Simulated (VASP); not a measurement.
# Cs3Sb (Fm-3m) in VASP: further runs, part 2 of 2

VASP 6.6.1. The steps go on from the part before.

### 3 G0W0 quasiparticle levels, r2SCAN

File POSCAR:

```
Cs3Sb
1.0
    0.0000000000      4.6072601608      4.6072601608
    4.6072601608      0.0000000000      4.6072601608
    4.6072601608      4.6072601608      0.0000000000
Cs Sb
3 1
Direct
    0.7500000000      0.7500000000      0.7500000000
    0.2500000000      0.2500000000      0.2500000000
    0.5000000000      0.5000000000      0.5000000000
    0.0000000000      0.0000000000      0.0000000000
```

File INCAR.step1:

```
SYSTEM = Cs3Sb
  ALGO = Normal
  EDIFF = 1E-8
  ENCUT = 500
  ISMEAR = 0
  LASPH = .True.
  LCHARG = .False.
  LMIXTAU = .True.
  LREAL = .False.
  LWAVE = .True.
  METAGGA = R2SCAN
  NELM = 100
  PREC = Accurate
  SIGMA = 0.01
```

File INCAR.step2:

```
SYSTEM = Cs3Sb
  ALGO = Exact
  EDIFF = 1E-8
  ENCUT = 500
  ISMEAR = 0
  ISTART = 1
  LASPH = .True.
  LCHARG = .False.
  LMIXTAU = .True.
  LOPTICS = .True.
  LREAL = .False.
  LWAVE = .True.
  METAGGA = R2SCAN
  NBANDS = 756
  NELM = 1
  PREC = Accurate
  SIGMA = 0.01
```

File INCAR.step3:

```
SYSTEM = Cs3Sb
  ALGO = EVGW0
  EDIFF = 1E-8
  ENCUT = 500
  ENCUTGW = 140.0
  ISMEAR = 0
  ISTART = 1
  LASPH = .True.
  LCHARG = .False.
  LMIXTAU = .True.
  LREAL = .False.
  LWAVE = .False.
  METAGGA = R2SCAN
  NBANDS = 756
  NBANDSGW = 29
  NELMGW = 1
  NOMEGA = 48
  PREC = Accurate
  PRECFOCK = Fast
  SIGMA = 0.01
```

File KPOINTS:

```
k-points
0
Gamma
  2 2 2
  0 0 0
```

Potentials or basis: VASP PAW PBE potentials, release 64 (Cs_sv_GW, Sb_d_GW).

Command:

```
cat potpaw_PBE.64/Cs_sv_GW/POTCAR potpaw_PBE.64/Sb_d_GW/POTCAR > POTCAR
cp INCAR.step1 INCAR
mpirun -np 1 vasp_std > vasp.out
cp INCAR.step2 INCAR
mpirun -np 1 vasp_std > vasp.out
cp INCAR.step3 INCAR
mpirun -np 1 vasp_std > vasp.out
```

OUTCAR:

```text
SYSTEM = Cs3Sb
   EDIFF = 1E-8
   ENCUT = 500
   ENCUTGW = 140.0
   ISMEAR = 0
   ISTART = 1
   LASPH = .True.
   LREAL = .False.
   METAGGA = R2SCAN
   NELMGW = 1
   PREC = Accurate
   PRECFOCK = Fast

 ion  position               nearest neighbor table
   1  0.750  0.750  0.750-
   2  0.250  0.250  0.250-
   3  0.500  0.500  0.500-
   4  0.000  0.000  0.000-

  LATTYP: Found a face centered cubic cell.
 ALAT       =     9.2145203216

  Lattice vectors:

 A1 = (   0.0000000000,   4.6072601608,   4.6072601608)
 A2 = (   4.6072601608,   0.0000000000,   4.6072601608)
 A3 = (   4.6072601608,   4.6072601608,   0.0000000000)

Analysis of symmetry for initial positions (statically):
=====================================================================
 Subroutine PRICEL returns:
 Original cell was already a primitive cell.

 Routine SETGRP: Setting up the symmetry group for a
 face centered cubic supercell.

 Subroutine GETGRP returns: Found 48 space group operations
 (whereof 48 operations were pure point group operations)
 out of a pool of 48 trial point group operations.

The static configuration has the point symmetry O_h .

Analysis of symmetry for dynamics (positions and initial velocities):
=====================================================================
 Subroutine PRICEL returns:
 Original cell was already a primitive cell.

 Routine SETGRP: Setting up the symmetry group for a
 face centered cubic supercell.

 Subroutine GETGRP returns: Found 48 space group operations
 (whereof 48 operations were pure point group operations)
 out of a pool of 48 trial point group operations.
[... 67 lines left out ...]
   total plane-waves  NPLWV = 110592
   dimension x,y,z NGX =    48 NGY =   48 NGZ =   48
   dimension x,y,z NGXF=    96 NGYF=   96 NGZF=   96
   ions per type =               3   1
   NGX,Y,Z   is equivalent  to a cutoff of  12.25, 12.25, 12.25 a.u.
   NGXF,Y,Z  is equivalent  to a cutoff of  24.49, 24.49, 24.49 a.u.
 SYSTEM =  Cs3Sb
   PREC   = accura    normal or accurate (medium, high low for compatibility)
   ISTART =      1    job   : 0-new  1-cont  2-samecut
   ICHARG =      0    charge: 1-file 2-atom 10-const
   ISPIN  =      1    spin polarized calculation?
   LNONCOLLINEAR =      F non collinear calculations
   LSORBIT =      F    spin-orbit coupling
   LASPH  =      T    aspherical Exc in radial PAW
   ENCUT  =  500.0 eV  36.75 Ry    6.06 a.u.  11.88 11.88 11.88*2*pi/ulx,y,z
   NELM   =     60;   NELMIN=  2; NELMDL=  0     # of ELM steps
   EDIFF  = 0.1E-07   stopping-criterion for ELM
   LREAL  =      F    real-space projection
   EDIFFG = 0.1E-06   stopping-criterion for IOM
   NSW    =      0    number of steps for IOM
   IBRION =     -1    ionic relax: 0-MD 1-quasi-New 2-CG
   NFREE  =      0    steps in history (QN), initial steepest desc. (CG)
   ISIF   =      0    stress and relaxation
   ISYM   =      3    0-nonsym 1-usesym 2-fastsym
   POTIM  = 0.5000    time-step for ionic-motion
   TEBEG  =    0.0;   TEEND  =   0.0 temperature during run
   PSTRESS=    0.0 pullay stress
   NELECT =      42.0000    total number of electrons
   NUPDOWN=      -1.0000    fix difference up-down
   EMIN   =  10.00;   EMAX   =-10.00  energy-range for DOS
   EFERMI =   0.00;   METHOD = LEGACY
   ISMEAR =     0;   SIGMA  =   0.01  broadening in eV -4-tet -1-fermi 0-gaus
   EFERMI_NEDOS =   21; number of points for ismear=-14 and -15
   IALGO  =     38    algorithm
   IMIX   =      4    mixing-type and parameters
     AMIX     =   0.40;   BMIX     =  1.00
     AMIX_MAG =   1.60;   BMIX_MAG =  1.00
  volume/ion in A,a.u.               =      48.90       329.99
  Fermi-wavevector in a.u.,A,eV,Ry     =   0.980329  1.852553 13.075811  0.961045
  Thomas-Fermi vector in A             =   2.111251
   LORBIT       =      0    0 simple, 1 ext, 2 COOP (PROOUT), +10 PAW based schemes
   METAGGA = R2SCAN    functional components
   LHFCALC =     T    Hartree Fock is set to
   PRECFOCK=fast      Normal, Fast or Accurate (Low or Medium for compatibility)
   ENCUT4O =  -1.0   cutoff for four orbital integrals eV
   NKREDX  =     1    reduce k-point grid by
   NKREDY  =     1    reduce k-point grid by
   NKREDZ  =     1    reduce k-point grid by
   AEXX    =    1.0000 exact exchange contribution
   HFSCREEN=    0.0000 screening length (either q_TF or 0.3 A-1)
   HFSCREENC=   0.0000 screening length for correlation (either q_TF or 0.3 A-1)
   ENCUTFOCK=  -1.0 apply spherical cutoff to Coloumb kernel
   IVDW    =     0    specifies the selected vdW correction
   LEPSILON=     F    determine dielectric tensor
   LRPA    =     F    only Hartree local field effects (RPA)
   LRPAFORCE           =     F    calculate RPA forces
   ENCUTGW             = 140.0    cutoff for response function in eV
   ENCUTGWSOFT         = 112.0    soft cutoff for Coulomb kernel in GW response function in eV
   ENCUTLF             =  -1.0    cutoff for local field effects
   NELMGW              =     1    number of iterations in solving QP/BSE equation
   NELMHF              =     1    number of iterations in the inner HF iteration
   NKREDLFX            =     1    NKREDLFY  =   1   NKREDLFZ  =   1
 non-spin polarized calculation
 Gauss-broadening in eV      SIGMA  =   0.01
  energy-cutoff  :      500.00
  volume of cell :      195.60
 maximum number of plane-waves:      4992
 NGX is ok and might be reduce to    48
  NGX = 28; NGY = 28; NGZ = 28
   NGX = 23   NGY = 23   NGZ = 23
 maximum number of plane-waves:       754
 NGX is ok and might be reduce to    28

 QP shifts <psi_nk| G(iteration)W_0 |psi_nk>: iteration 1
 for sc-GW calculations column KS-energies equals QP-energies in previous step
 and V_xc(KS)=  KS-energies - (<T + V_ion + V_H > + <T+V_H+V_ion>^1  + <V_x>^1)

 k-point   1 :       0.0000    0.0000    0.0000
  band No.  KS-energies  QP-energies   sigma(KS)   V_xc(KS)     V^pw_x(r,r')   Z            occupation Imag(sigma)

      1     -24.2939     -26.1058     -22.3242     -19.5145     -28.9919       0.6449       2.0000       0.7209
      2     -24.2939     -26.1058     -22.3242     -19.5145     -28.9919       0.6449       2.0000       0.7209
      3     -24.2939     -26.1058     -22.3242     -19.5145     -28.9919       0.6449       2.0000       0.7209
      4     -24.2899     -26.1000     -22.3187     -19.5160     -28.9963       0.6458       2.0000       0.7260
      5     -24.2899     -26.1000     -22.3187     -19.5160     -28.9963       0.6458       2.0000       0.7260
      6     -21.2699     -21.3957     -15.2062     -15.0002     -22.7065       0.6110       2.0000       1.3946
[... 87 lines left out ...]
     28       6.6324       6.6788      -7.8125      -7.8753      -3.9139       0.7379       0.0000      -0.2134
     29       8.1000       8.1381      -8.6021      -8.6539      -4.4242       0.7351       0.0000      -0.3050
```

Run time: 57 min. Hardware: 1 thread of Intel Xeon 8259CL, shared host; peak memory 3.1 GiB.

What came out:

```
Quasiparticle gap                                   : 1.62 eV
Least direct quasiparticle gap                      : 2.01 eV
Band gap of the starting levels on the mesh         : 1.22 eV
Least direct gap of the starting levels on the mesh : 1.44 eV
```

Caveat: the k points lie up to 0.59 Å⁻¹ apart; bands, screening cutoff and mesh are small and nothing is extrapolated, so the quasiparticle values aren't converged; spin-orbit coupling is left out, which moves the levels of the heavy elements.
